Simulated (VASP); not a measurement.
# ZnIn2O4 (Fd-3m) in VASP: relaxation of cell and atoms with PBEsol

Aim: the relaxation of cell and atoms of ZnIn2O4 with PBEsol.

Everything below comes from runs of VASP 6.6.1. Logs are shortened: lines on timing, memory, paths and dates and some standing lists are left out, and cuts for length are marked.

### Step 1. The cell of the first run

The structure is cubic, space group Fd-3m (No. 227). The conventional cell has a = 9.055 Å, b = 9.055 Å, c = 9.055 Å, α = 90.00°, β = 90.00°, γ = 90.00°. Within 2.7 Å of Zn (site symmetry -43m) lie 4 O at 2.06 Å. In (site symmetry -3m) has 6 O at 2.21 Å within 2.9 Å. O (site symmetry 3m) has 1 Zn at 2.06 Å and 3 In at 2.21 Å within 2.7 Å.

### Step 2. Relaxation of cell and atoms, PBEsol

Contents of INCAR:

```
PREC     = Accurate       # precision mode
ENCUT    = 600            # plane-wave cutoff, eV
EDIFF    = 1E-6           # SCF threshold, eV
ISMEAR   = 0              # smearing method
SIGMA    = 0.02           # smearing width, eV
LREAL    = False          # projectors in reciprocal space
LASPH    = True           # aspherical terms in the spheres
NELM     = 100            # most SCF steps
ALGO     = Normal         # electronic algorithm
ISIF     = 3              # what is computed and relaxed
LWAVE    = False          # write WAVECAR
LCHARG   = False          # write CHGCAR
GGA      = PS             # functional
IBRION   = 2              # ionic algorithm
NSW      = 100            # ionic steps
EDIFFG   = -0.005         # ionic threshold
```

Contents of KPOINTS:

```
regular mesh
0
Gamma
  6 6 6
```

Contents of POSCAR:

```
ZnIn2O4
1.0
    0.0000000000      4.5275800000      4.5275800000
    4.5275800000      0.0000000000      4.5275800000
    4.5275800000      4.5275800000      0.0000000000
Zn In O
2 4 8
Direct
    0.2500000000      0.2500000000      0.2500000000
    0.0000000000      0.0000000000      0.0000000000
    0.6250000000      0.6250000000      0.1250000000
    0.6250000000      0.1250000000      0.6250000000
    0.1250000000      0.6250000000      0.6250000000
    0.6250000000      0.6250000000      0.6250000000
    0.3811050000      0.3811050000      0.3811050000
    0.8566850000      0.3811050000      0.3811050000
    0.3811050000      0.8566850000      0.3811050000
    0.3811050000      0.3811050000      0.8566850000
    0.8688950000      0.8688950000      0.3933150000
    0.8688950000      0.3933150000      0.8688950000
    0.8688950000      0.8688950000      0.8688950000
    0.3933150000      0.8688950000      0.8688950000
```

Potentials or basis: VASP PAW PBE potentials, release 64 (Zn, In_d, O).

Command:

```console
> cat potpaw_PBE.64/Zn/POTCAR potpaw_PBE.64/In_d/POTCAR potpaw_PBE.64/O/POTCAR > POTCAR
> mpirun -np 1 vasp_std > vasp.out
```

OUTCAR:

```text
PREC = Accurate
   ENCUT = 600
   EDIFF = 1E-6
   ISMEAR = 0
   LREAL = False
   LASPH = True
   NELM = 100
   ISIF = 3
   GGA = PS
   IBRION = 2
   NSW = 100
   EDIFFG = -0.005

 ion  position               nearest neighbor table
   1  0.250  0.250  0.250-   7 2.06   8 2.06   9 2.06  10 2.06
   2  0.000  0.000  0.000-  13 2.06  12 2.06  11 2.06  14 2.06
   3  0.625  0.625  0.125-   8 2.21   9 2.21  12 2.21  14 2.21  13 2.21   7 2.21   6 3.20   4 3.20
                             5 3.20   6 3.20   4 3.20   5 3.20
   4  0.625  0.125  0.625-   8 2.21  10 2.21  11 2.21  14 2.21  13 2.21   7 2.21   6 3.20   3 3.20
                             3 3.20   5 3.20   6 3.20   5 3.20
   5  0.125  0.625  0.625-   9 2.21  10 2.21  11 2.21  12 2.21   7 2.21  13 2.21   6 3.20   3 3.20
                             4 3.20   3 3.20   4 3.20   6 3.20
   6  0.625  0.625  0.625-   8 2.21   9 2.21  12 2.21  14 2.21  10 2.21  11 2.21   3 3.20   4 3.20
                             5 3.20   3 3.20   4 3.20   5 3.20
   7  0.381  0.381  0.381-   1 2.06   3 2.21   4 2.21   5 2.21
   8  0.857  0.381  0.381-   1 2.06   3 2.21   4 2.21   6 2.21
   9  0.381  0.857  0.381-   1 2.06   3 2.21   5 2.21   6 2.21
  10  0.381  0.381  0.857-   1 2.06   4 2.21   5 2.21   6 2.21
  11  0.869  0.869  0.393-   2 2.06   4 2.21   5 2.21   6 2.21
  12  0.869  0.393  0.869-   2 2.06   3 2.21   5 2.21   6 2.21
  13  0.869  0.869  0.869-   2 2.06   3 2.21   4 2.21   5 2.21
  14  0.393  0.869  0.869-   2 2.06   3 2.21   4 2.21   6 2.21

  LATTYP: Found a face centered cubic cell.
 ALAT       =     9.0551600000

  Lattice vectors:

 A1 = (   0.0000000000,   4.5275800000,   4.5275800000)
 A2 = (   4.5275800000,   0.0000000000,   4.5275800000)
 A3 = (   4.5275800000,   4.5275800000,   0.0000000000)

Analysis of symmetry for initial positions (statically):
=====================================================================
 Subroutine PRICEL returns:
 Original cell was already a primitive cell.

 Routine SETGRP: Setting up the symmetry group for a
 face centered cubic supercell.

 Subroutine GETGRP returns: Found 48 space group operations
 (whereof 24 operations were pure point group operations)
 out of a pool of 48 trial point group operations.

The static configuration has the point symmetry T_d .
 The point group associated with its full space group is O_h .

Analysis of symmetry for dynamics (positions and initial velocities):
=====================================================================
 Subroutine PRICEL returns:
 Original cell was already a primitive cell.

 Routine SETGRP: Setting up the symmetry group for a
 face centered cubic supercell.

 Subroutine GETGRP returns: Found 48 space group operations
 (whereof 24 operations were pure point group operations)
 out of a pool of 48 trial point group operations.

The dynamic configuration has the point symmetry T_d .
 The point group associated with its full space group is O_h .

 Subroutine INISYM returns: Found 48 space group operations
 (whereof 24 operations are pure point group operations),
 and found     1 'primitive' translations

----------------------------------------------------------------------------------------

                                     Primitive cell

  volume of cell :     185.6215

  direct lattice vectors                    reciprocal lattice vectors
     0.000000000  4.527580000  4.527580000    -0.110434272  0.110434272  0.110434272
     4.527580000  0.000000000  4.527580000     0.110434272 -0.110434272  0.110434272
     4.527580000  4.527580000  0.000000000     0.110434272  0.110434272 -0.110434272

  length of vectors
     6.402965041  6.402965041  6.402965041     0.191277770  0.191277770  0.191277770

  position of ions in fractional coordinates (direct lattice)
     0.250000000  0.250000000  0.250000000
     0.000000000  0.000000000  0.000000000
     0.625000000  0.625000000  0.125000000
     0.625000000  0.125000000  0.625000000
     0.125000000  0.625000000  0.625000000
     0.625000000  0.625000000  0.625000000
     0.381105000  0.381105000  0.381105000
     0.856685000  0.381105000  0.381105000
     0.381105000  0.856685000  0.381105000
     0.381105000  0.381105000  0.856685000
     0.868895000  0.868895000  0.393315000
     0.868895000  0.393315000  0.868895000
     0.868895000  0.868895000  0.868895000
     0.393315000  0.868895000  0.868895000

  ion indices of the primitive-cell ions
   primitive index   ion index
                 1           1
                 2           2
                 3           3
                 4           4
                 5           5
                 6           6
                 7           7
                 8           8
                 9           9
                10          10
                11          11
                12          12
                13          13
                14          14

----------------------------------------------------------------------------------------

 KPOINTS: regular mesh

Automatic generation of k-mesh.
 Grid dimensions read from file:
 generate k-points for:    6    6    6

 Generating k-lattice:

  Cartesian coordinates                     Fractional coordinates (reciprocal lattice)
    -0.018405712  0.018405712  0.018405712     0.166666667  0.000000000  0.000000000
     0.018405712 -0.018405712  0.018405712     0.000000000  0.166666667  0.000000000
     0.018405712  0.018405712 -0.018405712     0.000000000  0.000000000  0.166666667

  Length of vectors
     0.031879628  0.031879628  0.031879628

  Shift w.r.t. Gamma in fractional coordinates (k-lattice)
     0.000000000  0.000000000  0.000000000

 Subroutine IBZKPT returns following result:
 ===========================================

 Found     16 irreducible k-points:

 Following reciprocal coordinates:
            Coordinates               Weight
  0.000000  0.000000  0.000000      1.000000
  0.166667  0.000000  0.000000      8.000000
  0.333333  0.000000  0.000000      8.000000
  0.500000  0.000000  0.000000      4.000000
  0.166667  0.166667  0.000000      6.000000
  0.333333  0.166667  0.000000     24.000000
[... 8 lines left out ...]
 -0.333333  0.333333  0.166667     24.000000
 -0.333333  0.500000  0.166667     12.000000
   k-points           NKPTS =     16   k-points in BZ     NKDIM =     16   number of bands    NBANDS=     74
   number of dos      NEDOS =    301   number of ions     NIONS =     14
   total plane-waves  NPLWV = 157464
   dimension x,y,z NGX =    54 NGY =   54 NGZ =   54
   dimension x,y,z NGXF=   108 NGYF=  108 NGZF=  108
   ions per type =               2   4   8
   NGX,Y,Z   is equivalent  to a cutoff of  14.02, 14.02, 14.02 a.u.
   NGXF,Y,Z  is equivalent  to a cutoff of  28.04, 28.04, 28.04 a.u.
 SYSTEM =  unknown system
   PREC   = accura    normal or accurate (medium, high low for compatibility)
   ISTART =      0    job   : 0-new  1-cont  2-samecut
   ICHARG =      2    charge: 1-file 2-atom 10-const
   ISPIN  =      1    spin polarized calculation?
   LNONCOLLINEAR =      F non collinear calculations
   LSORBIT =      F    spin-orbit coupling
   LASPH  =      T    aspherical Exc in radial PAW
   ENCUT  =  600.0 eV  44.10 Ry    6.64 a.u.  12.79 12.79 12.79*2*pi/ulx,y,z
   NELM   =    100;   NELMIN=  2; NELMDL= -5     # of ELM steps
   EDIFF  = 0.1E-05   stopping-criterion for ELM
   LREAL  =      F    real-space projection
   EDIFFG = -.5E-02   stopping-criterion for IOM
   NSW    =    100    number of steps for IOM
   IBRION =      2    ionic relax: 0-MD 1-quasi-New 2-CG
   NFREE  =      1    steps in history (QN), initial steepest desc. (CG)
   ISIF   =      3    stress and relaxation
   ISYM   =      2    0-nonsym 1-usesym 2-fastsym
   POTIM  = 0.5000    time-step for ionic-motion
   TEBEG  =    0.0;   TEEND  =   0.0 temperature during run
   PSTRESS=    0.0 pullay stress
   NELECT =     124.0000    total number of electrons
   NUPDOWN=      -1.0000    fix difference up-down
   EMIN   =  10.00;   EMAX   =-10.00  energy-range for DOS
   EFERMI =   0.00;   METHOD = LEGACY
   ISMEAR =     0;   SIGMA  =   0.02  broadening in eV -4-tet -1-fermi 0-gaus
   EFERMI_NEDOS =   21; number of points for ismear=-14 and -15
   IALGO  =     38    algorithm
   IMIX   =      4    mixing-type and parameters
     AMIX     =   0.40;   BMIX     =  1.00
     AMIX_MAG =   1.60;   BMIX_MAG =  1.00
  volume/ion in A,a.u.               =      13.26        89.47
  Fermi-wavevector in a.u.,A,eV,Ry     =   1.431109  2.704403 27.865709  2.048072
  Thomas-Fermi vector in A             =   2.550881
   LORBIT       =      0    0 simple, 1 ext, 2 COOP (PROOUT), +10 PAW based schemes
   GGA     = PS    functional components
   LHFCALC =     F    Hartree Fock is set to
   AEXX    =    0.0000 exact exchange contribution
   IVDW    =     0    specifies the selected vdW correction
   LEPSILON=     F    determine dielectric tensor
   LRPA    =     F    only Hartree local field effects (RPA)
 conjugate gradient relaxation of ions
 non-spin polarized calculation
 Gauss-broadening in eV      SIGMA  =   0.02
  energy-cutoff  :      600.00
  volume of cell :      185.62
 maximum number of plane-waves:      6233
 NGX is ok and might be reduce to    54
   NGX = 25   NGY = 25   NGZ = 25

--------------------------------------- Ionic step        1  -------------------------------------------

 number of electron     123.9999957 magnetization

 Free energy of the ion-electron system (eV)
  ---------------------------------------------------
  ext. energy  EPLUGINS =         0.00000000
  ---------------------------------------------------
  free energy    TOTEN  =       -78.50105224 eV

  energy without entropy =      -78.50105224  energy(sigma->0) =      -78.50105224

------------------------ aborting loop because EDIFF is reached ----------------------------------------

  FORCE on cell =-STRESS in cart. coord.  units (eV):
  Direction    XX          YY          ZZ          XY          YZ          ZX
  --------------------------------------------------------------------------------------
  -------------------------------------------------------------------------------------
  Total       -6.7672957     -6.7672957     -6.7672957     -0.0000000     -0.0000000     -0.0000000
  in kB      -58.4113636    -58.4113636    -58.4113636     -0.0000000     -0.0000000     -0.0000000
  external PRESSURE =     -58.4113636 kB  Pullay stress =       0.0000000 kB
[... 369 lines left out ...]
  energy  without entropy=      -78.6412705374  energy(sigma->0) =      -78.64127054

--------------------------------------- Ionic step        9  -------------------------------------------

 number of electron     124.0000012 magnetization

 Free energy of the ion-electron system (eV)
  ---------------------------------------------------
  ext. energy  EPLUGINS =         0.00000000
  ---------------------------------------------------
  free energy    TOTEN  =       -78.64134049 eV

  energy without entropy =      -78.64134049  energy(sigma->0) =      -78.64134049

 E-fermi :   4.0267     XC(G=0): -11.2497

 val. band max:        3.8814854679   @ k =   0.5000   0.0000   0.0000
 cond. band min:       5.1324746637   @ k =   0.0000   0.0000   0.0000
 fundamental gap:      1.2509891958
 Fermi energy:         4.0267467835

 k-point     1 :       0.0000    0.0000    0.0000
  band No.  band energies     occupation
      1     -13.7211      2.00000
      2     -13.0413      2.00000
      3     -13.0413      2.00000
      4     -13.0413      2.00000
      5     -12.6692      2.00000
      6     -12.5096      2.00000
[... 1262 lines left out ...]
  FREE ENERGIE OF THE ION-ELECTRON SYSTEM (eV)
  ---------------------------------------------------
  free  energy   TOTEN  =       -78.6413404931 eV

  energy  without entropy=      -78.6413404931  energy(sigma->0) =      -78.64134049

 reached required accuracy - stopping structural energy minimisation
```

Run time: 61 min. Hardware: 1 thread of Oxide Virtual Turin-like, shared host; peak memory 0.52 GiB.

What came out:

| Quantity | Value |
| --- | --- |
| Free energy | -78.6413 eV |
| Relaxed volume | 12.72 Å³/atom |
| Relaxed cell | a = 6.315 Å, b = 6.315 Å, c = 6.315 Å, α = 60.00°, β = 60.00°, γ = 60.00° |
| Space group after relaxing (to 0.1 Å) | Fd-3m (No. 227) |
| Energy gained by relaxing | 10.0 meV/atom |
| Ionic steps | 9 |
| Pressure after relaxing | 0.0 GPa |
| Band gap on the k mesh | 1.25 eV (least direct gap 1.26 eV) |

The path:
| step | energy change (eV) | largest force (eV/Å) | pressure (GPa) | volume (Å³) |
| --- | --- | --- | --- | --- |
| 1 | 0.0000 | 0.0958 | -5.84 | 185.62 |
| 2 | -0.0357 | 0.4071 | 5.56 | 172.94 |
| 3 | -0.1342 | 0.1610 | -0.12 | 178.61 |
| 4 | -0.1342 | 0.1668 | 0.03 | 178.47 |
| 5 | -0.1400 | 0.0395 | 0.15 | 178.07 |
| 6 | -0.1402 | 0.0111 | 0.12 | 177.98 |
| 7 | -0.1402 | 0.0055 | 0.14 | 177.96 |
| 8 | -0.1402 | 0.0065 | -0.13 | 178.23 |
| 9 | -0.1403 | 0.0004 | 0.00 | 178.07 |

Final structure:
```
Zn In O
1.0
     0.00000    4.46533    4.46533
     4.46533    0.00000    4.46533
     4.46533    4.46533    0.00000
Zn In O
2 4 8
Direct
  0.25000 0.25000 0.25000
  0.00000 0.00000 0.00000
  0.62500 0.62500 0.12500
  0.62500 0.12500 0.62500
  0.12500 0.62500 0.62500
  0.62500 0.62500 0.62500
  0.38067 0.38067 0.38067
  0.85798 0.38067 0.38067
  0.38067 0.85798 0.38067
  0.38067 0.38067 0.85798
  0.86933 0.86933 0.39202
  0.86933 0.39202 0.86933
  0.86933 0.86933 0.86933
  0.39202 0.86933 0.86933
```

Caveat: the PAW data sets were made with another functional, which shifts forces and pressure a little; spin-orbit coupling is left out, which moves the levels of the heavy elements.
